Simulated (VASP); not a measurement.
# BePt (Cmcm) in VASP: single point with PBE

Aim: the single point of BePt with PBE.

Program: VASP 6.6.1. These are calculated values, not measurements. Logs are shortened: lines on timing, memory, paths and dates and some standing lists are left out, and cuts for length are marked.

### 1 The cell of the first run

The structure is orthorhombic, space group Cmcm (No. 63). The conventional cell has a = 3.096 Å, b = 9.205 Å, c = 3.762 Å, α = 90.00°, β = 90.00°, γ = 90.00°. Within 3.4 Å of Pt (site symmetry m2m) lie 7 Be at 2.53 to 2.61 Å and 8 Pt at 3.02 to 3.39 Å. Within 2.9 Å of Be (site symmetry m2m) lie 2 Be at 2.22 Å and 7 Pt at 2.53 to 2.61 Å.

### 2 Single point, PBE (Hf replaced by Pt, lengths x 0.914, strained)

INCAR reads:

```
PREC = Accurate
ENCUT = 520
EDIFF = 1E-6
ISMEAR = 0
SIGMA = 0.1
LREAL = False
LASPH = True
NELM = 100
ALGO = Normal
ISIF = 2
LWAVE = False
LCHARG = False
GGA = PE
NBANDS = 20
```

KPOINTS reads:

```
regular mesh
0
Gamma
  6 6 6
```

POSCAR reads:

```
BePt
1.0
    1.5480411708     -4.6023480765      0.0000000000
    1.5480411708      4.6023480765      0.0000000000
    0.0000000000      0.0000000000      3.7616561935
Pt Be
2 2
Direct
    0.8470870596      0.1529129404      0.7500000000
    0.1529129404      0.8470870596      0.2500000000
    0.5640403941      0.4359596059      0.7500000000
    0.4359596059      0.5640403941      0.2500000000
```

Potentials or basis: VASP PAW PBE potentials, release 64 (Pt, Be).

Launch:

```sh
$ cat potpaw_PBE.64/Pt/POTCAR potpaw_PBE.64/Be/POTCAR > POTCAR
$ mpirun -np 1 vasp_std > vasp.out
```

OUTCAR:

```text
PREC = Accurate
   ENCUT = 520
   EDIFF = 1E-6
   ISMEAR = 0
   LREAL = False
   LASPH = True
   NELM = 100
   ISIF = 2
   GGA = PE

 ion  position               nearest neighbor table
   1  0.847  0.153  0.750-   3 2.53   3 2.53   4 2.57   4 2.57   4 2.57   4 2.57   3 2.61   2 3.02
                             2 3.02   2 3.02   2 3.02   2 3.39   2 3.39
   2  0.153  0.847  0.250-   4 2.53   4 2.53   3 2.57   3 2.57   3 2.57   3 2.57   4 2.61   1 3.02
                             1 3.02   1 3.02   1 3.02   1 3.39   1 3.39
   3  0.564  0.436  0.750-   4 2.22   4 2.22   1 2.53   1 2.53   2 2.57   2 2.57   2 2.57   2 2.57
                             1 2.61
   4  0.436  0.564  0.250-   3 2.22   3 2.22   2 2.53   2 2.53   1 2.57   1 2.57   1 2.57   1 2.57
                             2 2.61

  LATTYP: Found a base centered orthorhombic cell.
 ALAT       =     3.0960823416
 B/A-ratio  =     2.9730140020
 C/A-ratio  =     1.2149729169

  Lattice vectors:

 A1 = (   1.5480411708,  -4.6023480765,   0.0000000000)
 A2 = (   1.5480411708,   4.6023480765,   0.0000000000)
 A3 = (   0.0000000000,   0.0000000000,   3.7616561935)

Analysis of symmetry for initial positions (statically):
=====================================================================
 Subroutine PRICEL returns:
 Original cell was already a primitive cell.

 Routine SETGRP: Setting up the symmetry group for a
 base centered orthorhombic supercell.

 Subroutine GETGRP returns: Found  8 space group operations
 (whereof  4 operations were pure point group operations)
 out of a pool of  8 trial point group operations.

The static configuration has the point symmetry C_2h.
 The point group associated with its full space group is D_2h.

Analysis of symmetry for dynamics (positions and initial velocities):
=====================================================================
 Subroutine PRICEL returns:
 Original cell was already a primitive cell.

 Routine SETGRP: Setting up the symmetry group for a
 base centered orthorhombic supercell.

 Subroutine GETGRP returns: Found  8 space group operations
 (whereof  4 operations were pure point group operations)
 out of a pool of  8 trial point group operations.

The dynamic configuration has the point symmetry C_2h.
 The point group associated with its full space group is D_2h.

 Subroutine INISYM returns: Found  8 space group operations
 (whereof  4 operations are pure point group operations),
 and found     1 'primitive' translations

----------------------------------------------------------------------------------------

                                     Primitive cell

  volume of cell :      53.6008

  direct lattice vectors                    reciprocal lattice vectors
     1.548041171 -4.602348077  0.000000000     0.322988826 -0.108640197  0.000000000
     1.548041171  4.602348077  0.000000000     0.322988826  0.108640197  0.000000000
     0.000000000  0.000000000  3.761656193     0.000000000  0.000000000  0.265840350

  length of vectors
     4.855722324  4.855722324  3.761656193     0.340770412  0.340770412  0.265840350

  position of ions in fractional coordinates (direct lattice)
     0.847087060  0.152912940  0.750000000
     0.152912940  0.847087060  0.250000000
     0.564040394  0.435959606  0.750000000
     0.435959606  0.564040394  0.250000000

  ion indices of the primitive-cell ions
   primitive index   ion index
                 1           1
                 2           2
                 3           3
                 4           4

----------------------------------------------------------------------------------------

 KPOINTS: regular mesh

Automatic generation of k-mesh.
 Grid dimensions read from file:
 generate k-points for:    6    6    6

 Generating k-lattice:

  Cartesian coordinates                     Fractional coordinates (reciprocal lattice)
     0.053831471 -0.018106699  0.000000000     0.166666667  0.000000000  0.000000000
     0.053831471  0.018106699  0.000000000     0.000000000  0.166666667  0.000000000
     0.000000000  0.000000000  0.044306725     0.000000000  0.000000000  0.166666667

  Length of vectors
     0.056795069  0.056795069  0.044306725

  Shift w.r.t. Gamma in fractional coordinates (k-lattice)
     0.000000000  0.000000000  0.000000000

 Subroutine IBZKPT returns following result:
 ===========================================

 Found     52 irreducible k-points:

 Following reciprocal coordinates:
            Coordinates               Weight
  0.000000  0.000000  0.000000      1.000000
  0.166667  0.000000  0.000000      4.000000
  0.333333  0.000000  0.000000      4.000000
  0.500000  0.000000  0.000000      2.000000
  0.166667  0.166667  0.000000      2.000000
  0.333333  0.166667  0.000000      4.000000
[... 16 lines left out ...]
  0.333333  0.333333  0.166667      4.000000
  0.500000  0.333333  0.166667      8.000000
 [... further k-points ...]
   k-points           NKPTS =     52   k-points in BZ     NKDIM =     52   number of bands    NBANDS=     20
   number of dos      NEDOS =    301   number of ions     NIONS =      4
   total plane-waves  NPLWV =  36288
   dimension x,y,z NGX =    36 NGY =   36 NGZ =   28
   dimension x,y,z NGXF=    72 NGYF=   72 NGZF=   56
   ions per type =               2   2
   NGX,Y,Z   is equivalent  to a cutoff of  12.33, 12.33, 12.37 a.u.
   NGXF,Y,Z  is equivalent  to a cutoff of  24.65, 24.65, 24.75 a.u.
 SYSTEM =  unknown system
   PREC   = accura    normal or accurate (medium, high low for compatibility)
   ISTART =      0    job   : 0-new  1-cont  2-samecut
   ICHARG =      2    charge: 1-file 2-atom 10-const
   ISPIN  =      1    spin polarized calculation?
   LNONCOLLINEAR =      F non collinear calculations
   LSORBIT =      F    spin-orbit coupling
   LASPH  =      T    aspherical Exc in radial PAW
   ENCUT  =  520.0 eV  38.22 Ry    6.18 a.u.   9.03  9.03  6.99*2*pi/ulx,y,z
   NELM   =    100;   NELMIN=  2; NELMDL= -5     # of ELM steps
   EDIFF  = 0.1E-05   stopping-criterion for ELM
   LREAL  =      F    real-space projection
   EDIFFG = 0.1E-04   stopping-criterion for IOM
   NSW    =      0    number of steps for IOM
   IBRION =     -1    ionic relax: 0-MD 1-quasi-New 2-CG
   NFREE  =      0    steps in history (QN), initial steepest desc. (CG)
   ISIF   =      2    stress and relaxation
   ISYM   =      2    0-nonsym 1-usesym 2-fastsym
   POTIM  = 0.5000    time-step for ionic-motion
   TEBEG  =    0.0;   TEEND  =   0.0 temperature during run
   PSTRESS=    0.0 pullay stress
   NELECT =      24.0000    total number of electrons
   NUPDOWN=      -1.0000    fix difference up-down
   EMIN   =  10.00;   EMAX   =-10.00  energy-range for DOS
   EFERMI =   0.00;   METHOD = LEGACY
   ISMEAR =     0;   SIGMA  =   0.10  broadening in eV -4-tet -1-fermi 0-gaus
   EFERMI_NEDOS =   21; number of points for ismear=-14 and -15
   IALGO  =     38    algorithm
   IMIX   =      4    mixing-type and parameters
     AMIX     =   0.40;   BMIX     =  1.00
     AMIX_MAG =   1.60;   BMIX_MAG =  1.00
  volume/ion in A,a.u.               =      13.40        90.43
  Fermi-wavevector in a.u.,A,eV,Ry     =   1.252434  2.366757 21.341979  1.568591
  Thomas-Fermi vector in A             =   2.386335
   LORBIT       =      0    0 simple, 1 ext, 2 COOP (PROOUT), +10 PAW based schemes
   GGA     = PE    functional components
   LHFCALC =     F    Hartree Fock is set to
   AEXX    =    0.0000 exact exchange contribution
   IVDW    =     0    specifies the selected vdW correction
   LEPSILON=     F    determine dielectric tensor
   LRPA    =     F    only Hartree local field effects (RPA)
 non-spin polarized calculation
 Gauss-broadening in eV      SIGMA  =   0.10
  energy-cutoff  :      520.00
  volume of cell :       53.60
 maximum number of plane-waves:      1466
   NGX = 19   NGY = 19   NGZ = 13

 number of electron      23.9999997 magnetization

 Free energy of the ion-electron system (eV)
  ---------------------------------------------------
  ext. energy  EPLUGINS =         0.00000000
  ---------------------------------------------------
  free energy    TOTEN  =       -21.57628970 eV

  energy without entropy =      -21.56169704  energy(sigma->0) =      -21.56899337

 E-fermi :   7.6144     XC(G=0): -11.7019

 val. band max:        7.6056504974   @ k =   0.3333   0.1667   0.1667
 cond. band min:       7.6505830760   @ k =   0.1667   0.0000   0.1667
 fundamental gap:      0.0449325787
 Fermi energy:         7.6144185437

 k-point     1 :       0.0000    0.0000    0.0000
  band No.  band energies     occupation
      1      -1.6911      2.00000
      2       1.9922      2.00000
      3       2.9798      2.00000
      4       3.6357      2.00000
      5       4.2375      2.00000
      6       4.7003      2.00000
[... 12 lines left out ...]
     19      16.2111      0.00000
     20      17.9363      0.00000

 k-point     2 :       0.1667    0.0000    0.0000
  band No.  band energies     occupation
      1      -1.1632      2.00000
      2       2.2514      2.00000
      3       3.3370      2.00000
      4       3.6659      2.00000
      5       3.8220      2.00000
      6       4.5445      2.00000
[... 12 lines left out ...]
     19      17.3630      0.00000
     20      18.4708      0.00000

 k-point     3 :       0.3333    0.0000    0.0000
  band No.  band energies     occupation
      1       0.2378      2.00000
      2       2.2656      2.00000
      3       3.1159      2.00000
      4       3.5263      2.00000
      5       3.7870      2.00000
      6       4.0609      2.00000
[... 12 lines left out ...]
     19      16.8018      0.00000
     20      16.9607      0.00000

 k-point     4 :       0.5000    0.0000    0.0000
  band No.  band energies     occupation
      1       1.6381      2.00000
      2       1.7017      2.00000
      3       3.1216      2.00000
      4       3.2205      2.00000
      5       3.5786      2.00000
      6       4.1305      2.00000
[... 12 lines left out ...]
     19      16.3172      0.00000
     20      17.3480      0.00000

 k-point     5 :       0.1667    0.1667    0.0000
  band No.  band energies     occupation
      1       0.0793      2.00000
      2       2.4536      2.00000
      3       2.7701      2.00000
      4       3.5744      2.00000
      5       4.0110      2.00000
      6       4.1263      2.00000
[... 12 lines left out ...]
     19      16.6970      0.00000
     20      17.2684      0.00000

 k-point     6 :       0.3333    0.1667    0.0000
  band No.  band energies     occupation
      1       1.5766      2.00000
      2       1.8211      2.00000
      3       2.9517      2.00000
      4       3.0551      2.00000
      5       3.7122      2.00000
      6       4.3519      2.00000
[... 12 lines left out ...]
     19      16.3170      0.00000
     20      17.5036      0.00000

 k-point     7 :       0.5000    0.1667    0.0000
  band No.  band energies     occupation
      1       0.6419      2.00000
      2       2.1185      2.00000
      3       3.2244      2.00000
      4       3.4474      2.00000
      5       3.9262      2.00000
      6       3.9331      2.00000
[... 12 lines left out ...]
     19      16.6990      0.00000
     20      17.4414      0.00000
[... 277 lines left out ...]
 k-point    20 :       0.5000    0.1667    0.1667
  band No.  band energies     occupation
      1       0.8563      2.00000
      2       2.3247      2.00000
      3       3.1209      2.00000
      4       3.3543      2.00000
      5       3.8493      2.00000
      6       4.1069      2.00000
[... 12 lines left out ...]
     19      16.5806      0.00000
     20      17.7738      0.00000

 k-point    21 :      -0.3333    0.1667    0.1667
  band No.  band energies     occupation
      1      -0.4883      2.00000
      2       2.1478      2.00000
      3       3.0807      2.00000
      4       3.5500      2.00000
      5       3.8958      2.00000
      6       4.1291      2.00000
[... 12 lines left out ...]
     19      17.5522      0.00000
     20      17.8922      0.00000

 k-point    22 :      -0.1667    0.1667    0.1667
  band No.  band energies     occupation
      1      -1.1863      2.00000
      2       2.0569      2.00000
      3       2.8197      2.00000
      4       3.6199      2.00000
      5       3.9305      2.00000
      6       4.5846      2.00000
[... 12 lines left out ...]
     19      16.5371      0.00000
     20      18.2969      0.00000

 k-point    23 :       0.3333    0.3333    0.1667
  band No.  band energies     occupation
      1       1.1412      2.00000
      2       2.2732      2.00000
      3       3.0573      2.00000
      4       3.0734      2.00000
      5       4.0354      2.00000
      6       4.1467      2.00000
[... 12 lines left out ...]
     19      16.5561      0.00000
     20      18.5740      0.00000

 k-point    24 :       0.5000    0.3333    0.1667
  band No.  band energies     occupation
      1       0.2038      2.00000
      2       1.3357      2.00000
      3       3.2404      2.00000
      4       3.5037      2.00000
      5       3.5762      2.00000
      6       4.3573      2.00000
[... 12 lines left out ...]
     19      16.8603      0.00000
     20      18.4915      0.00000

 [... further k-points ...]
[... 5 lines left out ...]
  --------------------------------------------------------------------------------------
  -------------------------------------------------------------------------------------
  Total       -8.2807668     -7.4640659     -4.7784191      0.0000000     -0.0000000      0.0000000
  in kB     -247.5198732   -223.1079189   -142.8314199      0.0000000     -0.0000000      0.0000000
  external PRESSURE =    -204.4864040 kB  Pullay stress =       0.0000000 kB

 VOLUME and BASIS-vectors are now :
 -----------------------------------------------------------------------------
  energy-cutoff  :      520.00
  volume of cell :       53.60
      direct lattice vectors                 reciprocal lattice vectors
     1.548041171 -4.602348077  0.000000000     0.322988826 -0.108640197  0.000000000
     1.548041171  4.602348077  0.000000000     0.322988826  0.108640197  0.000000000
     0.000000000  0.000000000  3.761656193     0.000000000  0.000000000  0.265840350

 POSITION                                       TOTAL-FORCE (eV/Angst)
 -----------------------------------------------------------------------------------
      1.54804     -3.19483      2.82124         0.000000     -0.802945     -0.000000
      1.54804      3.19483      0.94041         0.000000      0.802945      0.000000
      1.54804     -0.58947      2.82124         0.000000     -0.754305      0.000000
      1.54804      0.58947      0.94041         0.000000      0.754305      0.000000
 -----------------------------------------------------------------------------------
    total drift:                                0.000000      0.000000      0.000000

  FREE ENERGIE OF THE ION-ELECTRON SYSTEM (eV)
  ---------------------------------------------------
  free  energy   TOTEN  =       -21.5762896969 eV

  energy  without entropy=      -21.5616970437  energy(sigma->0) =      -21.56899337
```

Run time: 39 s. Hardware: 1 thread of AMD EPYC 9R45 (Zen 5), shared host; peak memory 0.18 GiB.

What came out:

* Free energy: -21.5763 eV
* Pressure: -20.4 GPa
* Largest force: 0.803 eV/Å
* Band gap on the k mesh: zero (bands 12 and 13 overlap by 2.01 eV)

Forces in eV/Å, atoms in the order of the input:
```
Pt   0.000 -0.803  0.000
Pt   0.000  0.803  0.000
Be   0.000 -0.754  0.000
Be   0.000  0.754  0.000
```

Levels at points of the mesh, in eV from the Fermi level:
| k point | band 8 | band 9 | band 10 | band 11 | band 12 | band 13 | band 14 | band 15 | band 16 | band 17 |
| --- | --- | --- | --- | --- | --- | --- | --- | --- | --- | --- |
| (0.00, 0.00, 0.00) | -2.33 | -2.32 | -1.42 | -1.31 | -0.35 | -0.05 | 1.13 | 6.50 | 7.46 | 7.79 |
| (0.50, 0.00, 0.00) | -2.31 | -2.03 | -1.39 | -1.03 | -0.25 | 0.05 | 3.19 | 4.35 | 6.31 | 7.72 |
| (0.50, 0.50, 0.00) | -2.83 | -2.47 | -1.94 | -1.37 | -1.23 | 3.16 | 4.22 | 4.43 | 6.21 | 7.28 |
| (0.00, 0.00, 0.50) | -3.01 | -1.93 | -1.93 | -1.15 | -1.15 | 1.00 | 1.00 | 5.78 | 5.78 | 8.31 |
| (0.50, 0.00, 0.50) | -2.59 | -1.56 | -1.56 | -0.47 | -0.47 | 2.04 | 2.04 | 3.62 | 3.62 | 5.76 |
| (0.50, 0.50, 0.50) | -2.68 | -2.18 | -2.18 | -1.79 | -1.79 | -0.66 | -0.66 | 7.93 | 7.93 | 8.58 |

Caveat: the cell differs from its parent crystal (Hf replaced by Pt, lengths x 0.914, strained); the cell stands under tension; spin-orbit coupling is left out, which moves the levels of the heavy elements.
